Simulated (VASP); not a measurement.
# MgRh (Pm-3m) in VASP: relaxation of cell and atoms with PBEsol

Aim: the relaxation of cell and atoms of MgRh with PBEsol.

All numbers are computed with VASP 6.6.1; they aren't measurements. Logs are shortened: lines on timing, memory, paths and dates and some standing lists are left out, and cuts for length are marked.

## (1) The cell of the first run

Symmetry: Pm-3m, No. 221, cubic system. The conventional cell has a = 3.099 Å, b = 3.099 Å, c = 3.099 Å, α = 90.00°, β = 90.00°, γ = 90.00°. Within 3.5 Å of Mg (site symmetry m-3m) lie 8 Rh at 2.68 Å and 6 Mg at 3.10 Å. Rh (site symmetry m-3m) has 8 Mg at 2.68 Å and 6 Rh at 3.10 Å within 3.5 Å.

## (2) Relaxation of cell and atoms, PBEsol

Contents of INCAR:

```
SYSTEM = MgRh
PREC = Accurate
ENCUT = 600
EDIFF = 1E-7
ISMEAR = -1
SIGMA = 0.1
LREAL = .FALSE.
LASPH = .TRUE.
NELM = 120
ALGO = Normal
ISIF = 3
LWAVE = .FALSE.
LCHARG = .FALSE.
GGA = PS
IBRION = 2
NSW = 100
EDIFFG = -0.002
GGA_COMPAT = .FALSE.
NELMIN = 4
```

Contents of KPOINTS:

```
regular mesh
0
G
  12 12 12
  0 0 0
```

Contents of POSCAR:

```
MgRh
1.0
    3.0992000000      0.0000000000      0.0000000000
    0.0000000000      3.0992000000      0.0000000000
    0.0000000000      0.0000000000      3.0992000000
Mg Rh
1 1
Direct
    0.0000000000      0.0000000000      0.0000000000
    0.5000000000      0.5000000000      0.5000000000
```

Potentials or basis: VASP PAW PBE potentials, release 64 (Mg, Rh_pv).

Command:

```
cat potpaw_PBE.64/Mg/POTCAR potpaw_PBE.64/Rh_pv/POTCAR > POTCAR
mpirun -np 1 vasp_std > vasp.out
```

OUTCAR:

```text
SYSTEM = MgRh
   PREC = Accurate
   ENCUT = 600
   EDIFF = 1E-7
   ISMEAR = -1
   LREAL = .FALSE.
   LASPH = .TRUE.
   NELM = 120
   ISIF = 3
   GGA = PS
   IBRION = 2
   NSW = 100
   EDIFFG = -0.002
   NELMIN = 4

 ion  position               nearest neighbor table
   1  0.000  0.000  0.000-   2 2.68   2 2.68   2 2.68   2 2.68   2 2.68   2 2.68   2 2.68   2 2.68

   2  0.500  0.500  0.500-   1 2.68   1 2.68   1 2.68   1 2.68   1 2.68   1 2.68   1 2.68   1 2.68

  LATTYP: Found a simple cubic cell.
 ALAT       =     3.0992000000

  Lattice vectors:

 A1 = (   3.0992000000,   0.0000000000,   0.0000000000)
 A2 = (   0.0000000000,   3.0992000000,   0.0000000000)
 A3 = (   0.0000000000,   0.0000000000,   3.0992000000)

Analysis of symmetry for initial positions (statically):
=====================================================================
 Subroutine PRICEL returns:
 Original cell was already a primitive cell.

 Routine SETGRP: Setting up the symmetry group for a
 simple cubic supercell.

 Subroutine GETGRP returns: Found 48 space group operations
 (whereof 48 operations were pure point group operations)
 out of a pool of 48 trial point group operations.

The static configuration has the point symmetry O_h .

Analysis of symmetry for dynamics (positions and initial velocities):
=====================================================================
 Subroutine PRICEL returns:
 Original cell was already a primitive cell.

 Routine SETGRP: Setting up the symmetry group for a
 simple cubic supercell.

 Subroutine GETGRP returns: Found 48 space group operations
 (whereof 48 operations were pure point group operations)
 out of a pool of 48 trial point group operations.

The dynamic configuration has the point symmetry O_h .

 Subroutine INISYM returns: Found 48 space group operations
 (whereof 48 operations are pure point group operations),
 and found     1 'primitive' translations

----------------------------------------------------------------------------------------

                                     Primitive cell

  volume of cell :      29.7679

  direct lattice vectors                    reciprocal lattice vectors
     3.099200000  0.000000000  0.000000000     0.322663913  0.000000000  0.000000000
     0.000000000  3.099200000  0.000000000     0.000000000  0.322663913  0.000000000
     0.000000000  0.000000000  3.099200000     0.000000000  0.000000000  0.322663913

  length of vectors
     3.099200000  3.099200000  3.099200000     0.322663913  0.322663913  0.322663913

  position of ions in fractional coordinates (direct lattice)
     0.000000000  0.000000000  0.000000000
     0.500000000  0.500000000  0.500000000

  ion indices of the primitive-cell ions
   primitive index   ion index
                 1           1
                 2           2

----------------------------------------------------------------------------------------

 KPOINTS: regular mesh

Automatic generation of k-mesh.
 Grid dimensions read from file:
 generate k-points for:   12   12   12

 Generating k-lattice:

  Cartesian coordinates                     Fractional coordinates (reciprocal lattice)
     0.026888659  0.000000000  0.000000000     0.083333333  0.000000000  0.000000000
     0.000000000  0.026888659  0.000000000     0.000000000  0.083333333  0.000000000
     0.000000000  0.000000000  0.026888659     0.000000000  0.000000000  0.083333333

  Length of vectors
     0.026888659  0.026888659  0.026888659

  Shift w.r.t. Gamma in fractional coordinates (k-lattice)
     0.000000000  0.000000000  0.000000000

 Subroutine IBZKPT returns following result:
 ===========================================

 Found     84 irreducible k-points:

 Following reciprocal coordinates:
            Coordinates               Weight
  0.000000  0.000000  0.000000      1.000000
  0.083333  0.000000  0.000000      6.000000
  0.166667  0.000000  0.000000      6.000000
  0.250000  0.000000  0.000000      6.000000
  0.333333  0.000000  0.000000      6.000000
  0.416667  0.000000  0.000000      6.000000
[... 16 lines left out ...]
  0.333333  0.333333  0.000000     12.000000
  0.416667  0.333333  0.000000     24.000000
 [... further k-points ...]
   k-points           NKPTS =     84   k-points in BZ     NKDIM =     84   number of bands    NBANDS=     12
   number of dos      NEDOS =    301   number of ions     NIONS =      2
   total plane-waves  NPLWV =  21952
   dimension x,y,z NGX =    28 NGY =   28 NGZ =   28
   dimension x,y,z NGXF=    56 NGYF=   56 NGZF=   56
   ions per type =               1   1
   NGX,Y,Z   is equivalent  to a cutoff of  15.02, 15.02, 15.02 a.u.
   NGXF,Y,Z  is equivalent  to a cutoff of  30.04, 30.04, 30.04 a.u.
 SYSTEM =  MgRh
   PREC   = accura    normal or accurate (medium, high low for compatibility)
   ISTART =      0    job   : 0-new  1-cont  2-samecut
   ICHARG =      2    charge: 1-file 2-atom 10-const
   ISPIN  =      1    spin polarized calculation?
   LNONCOLLINEAR =      F non collinear calculations
   LSORBIT =      F    spin-orbit coupling
   LASPH  =      T    aspherical Exc in radial PAW
   ENCUT  =  600.0 eV  44.10 Ry    6.64 a.u.   6.19  6.19  6.19*2*pi/ulx,y,z
   NELM   =    120;   NELMIN=  4; NELMDL= -5     # of ELM steps
   EDIFF  = 0.1E-06   stopping-criterion for ELM
   LREAL  =      F    real-space projection
   EDIFFG = -.2E-02   stopping-criterion for IOM
   NSW    =    100    number of steps for IOM
   IBRION =      2    ionic relax: 0-MD 1-quasi-New 2-CG
   NFREE  =      1    steps in history (QN), initial steepest desc. (CG)
   ISIF   =      3    stress and relaxation
   ISYM   =      2    0-nonsym 1-usesym 2-fastsym
   POTIM  = 0.5000    time-step for ionic-motion
   TEBEG  =    0.0;   TEEND  =   0.0 temperature during run
   PSTRESS=    0.0 pullay stress
   NELECT =      17.0000    total number of electrons
   NUPDOWN=      -1.0000    fix difference up-down
   EMIN   =  10.00;   EMAX   =-10.00  energy-range for DOS
   EFERMI =   0.00;   METHOD = LEGACY
   ISMEAR =    -1;   SIGMA  =   0.10  broadening in eV -4-tet -1-fermi 0-gaus
   EFERMI_NEDOS =   21; number of points for ismear=-14 and -15
   IALGO  =     38    algorithm
   IMIX   =      4    mixing-type and parameters
     AMIX     =   0.40;   BMIX     =  1.00
     AMIX_MAG =   1.60;   BMIX_MAG =  1.00
  volume/ion in A,a.u.               =      14.88       100.44
  Fermi-wavevector in a.u.,A,eV,Ry     =   1.358235  2.566692 25.100054  1.844802
  Thomas-Fermi vector in A             =   2.485085
   LORBIT       =      0    0 simple, 1 ext, 2 COOP (PROOUT), +10 PAW based schemes
   GGA     = PS    functional components
   LHFCALC =     F    Hartree Fock is set to
   AEXX    =    0.0000 exact exchange contribution
   IVDW    =     0    specifies the selected vdW correction
   LEPSILON=     F    determine dielectric tensor
   LRPA    =     F    only Hartree local field effects (RPA)
 conjugate gradient relaxation of ions
 non-spin polarized calculation
  energy-cutoff  :      600.00
  volume of cell :       29.77
 maximum number of plane-waves:      1021
 NGX is ok and might be reduce to    28
   NGX = 13   NGY = 13   NGZ = 13

--------------------------------------- Ionic step        1  -------------------------------------------

 number of electron      17.0000002 magnetization

 Free energy of the ion-electron system (eV)
  ---------------------------------------------------
  ext. energy  EPLUGINS =         0.00000000
  ---------------------------------------------------
  free energy    TOTEN  =       -10.65415301 eV

  energy without entropy =      -10.61202893  energy(sigma->0) =      -10.63309097

------------------------ aborting loop because EDIFF is reached ----------------------------------------

  FORCE on cell =-STRESS in cart. coord.  units (eV):
  Direction    XX          YY          ZZ          XY          YZ          ZX
  --------------------------------------------------------------------------------------
  -------------------------------------------------------------------------------------
  Total       -0.3436213     -0.3436213     -0.3436213      0.0000000      0.0000000     -0.0000000
  in kB      -18.4944662    -18.4944662    -18.4944662      0.0000000      0.0000000     -0.0000000
  external PRESSURE =     -18.4944662 kB  Pullay stress =       0.0000000 kB
[... 57 lines left out ...]
  energy  without entropy=      -10.6150751188  energy(sigma->0) =      -10.63529986

--------------------------------------- Ionic step        3  -------------------------------------------

 number of electron      17.0000003 magnetization

 Free energy of the ion-electron system (eV)
  ---------------------------------------------------
  ext. energy  EPLUGINS =         0.00000000
  ---------------------------------------------------
  free energy    TOTEN  =       -10.65673231 eV

  energy without entropy =      -10.61561283  energy(sigma->0) =      -10.63617257

 E-fermi :   6.7801     XC(G=0): -11.8919

 val. band max:        6.7441752584   @ k =   0.5000   0.4167   0.0833
 cond. band min:       6.7859840867   @ k =   0.4167   0.4167   0.1667
 fundamental gap:      0.0418088284
 Fermi energy:         6.7800858066

 k-point     1 :       0.0000    0.0000    0.0000
  band No.  band energies     occupation
      1     -38.3885      2.00000
      2     -38.3885      2.00000
      3     -38.3885      2.00000
      4      -0.3195      2.00000
      5       3.7768      2.00000
      6       3.7768      2.00000
      7       6.5584      1.80344
      8       6.5584      1.80344
      9       6.5584      1.80344
     10      15.1585      0.00000
     11      15.1585      0.00000
     12      15.1585      0.00000
[... 331 lines left out ...]
 k-point    24 :       0.4167    0.3333    0.0000
  band No.  band energies     occupation
      1     -38.4722      2.00000
      2     -38.4529      2.00000
      3     -38.3754      2.00000
      4       2.9976      2.00000
      5       3.8644      2.00000
      6       5.6044      1.99998
      7       5.6692      1.99997
      8       5.8736      1.99977
      9       6.3814      1.96354
     10       9.0339      0.00000
     11      12.8053      0.00000
     12      15.3385      0.00000

 [... further k-points ...]
[... 5 lines left out ...]
  --------------------------------------------------------------------------------------
  -------------------------------------------------------------------------------------
  Total        0.0001807      0.0001807      0.0001807      0.0000000      0.0000000      0.0000000
  in kB        0.0098710      0.0098710      0.0098710      0.0000000      0.0000000      0.0000000
  external PRESSURE =       0.0098710 kB  Pullay stress =       0.0000000 kB
[... 17 lines left out ...]
  FREE ENERGIE OF THE ION-ELECTRON SYSTEM (eV)
  ---------------------------------------------------
  free  energy   TOTEN  =       -10.6567323138 eV

  energy  without entropy=      -10.6156128332  energy(sigma->0) =      -10.63617257

 reached required accuracy - stopping structural energy minimisation
```

Run time: 64 s. Hardware: 1 thread of Intel Xeon (Emerald Rapids), shared host; peak memory 0.2 GiB.

Results:

```yaml
Free_energy: -10.6567 eV
Relaxed_volume: 14.66 Å³/atom
Relaxed_cell: a = 3.084 Å, b = 3.084 Å, c = 3.084 Å, α = 90.00°, β = 90.00°, γ = 90.00°
Space_group_after_relaxing_to_0.1_Å: Pm-3m (No. 221)
Energy_gained_by_relaxing: 1.3 meV/atom
Ionic_steps: 3
Pressure_after_relaxing: 0.0 GPa
Band_gap_on_the_k_mesh: zero (an odd number of electrons rules out a gap without spin polarisation)
```

The path:
| step | energy change (eV) | largest force (eV/Å) | pressure (GPa) | volume (Å³) |
| --- | --- | --- | --- | --- |
| 1 | 0.0000 | 0.0000 | -1.85 | 29.77 |
| 2 | -0.0014 | 0.0000 | 1.33 | 29.03 |
| 3 | -0.0026 | 0.0000 | 0.00 | 29.33 |

Final structure:
```
Mg Rh
1.0
     3.08385    0.00000    0.00000
     0.00000    3.08385    0.00000
     0.00000    0.00000    3.08385
Mg Rh
1 1
Direct
  0.00000 0.00000 0.00000
  0.50000 0.50000 0.50000
```

Levels at points of the mesh, in eV from the Fermi level:
```tsv
k point	band 5	band 6	band 7	band 8	band 9	band 10	band 11	band 12
(0.00, 0.00, 0.00)	-3.00	-3.00	-0.22	-0.22	-0.22	8.38	8.38	8.38
(0.50, 0.00, 0.00)	-2.63	-2.49	-1.29	-1.29	-0.08	1.71	9.25	11.80
(0.50, 0.50, 0.00)	-2.62	-1.13	-1.13	0.67	0.67	0.67	4.60	7.48
(0.50, 0.50, 0.50)	-3.19	-3.19	0.73	0.73	4.57	4.57	4.57	7.61
```

Caveat: the PAW data sets were made with another functional, which shifts forces and pressure a little.

The gap in the log of VASP goes by the Fermi energy; the results here count the filled bands.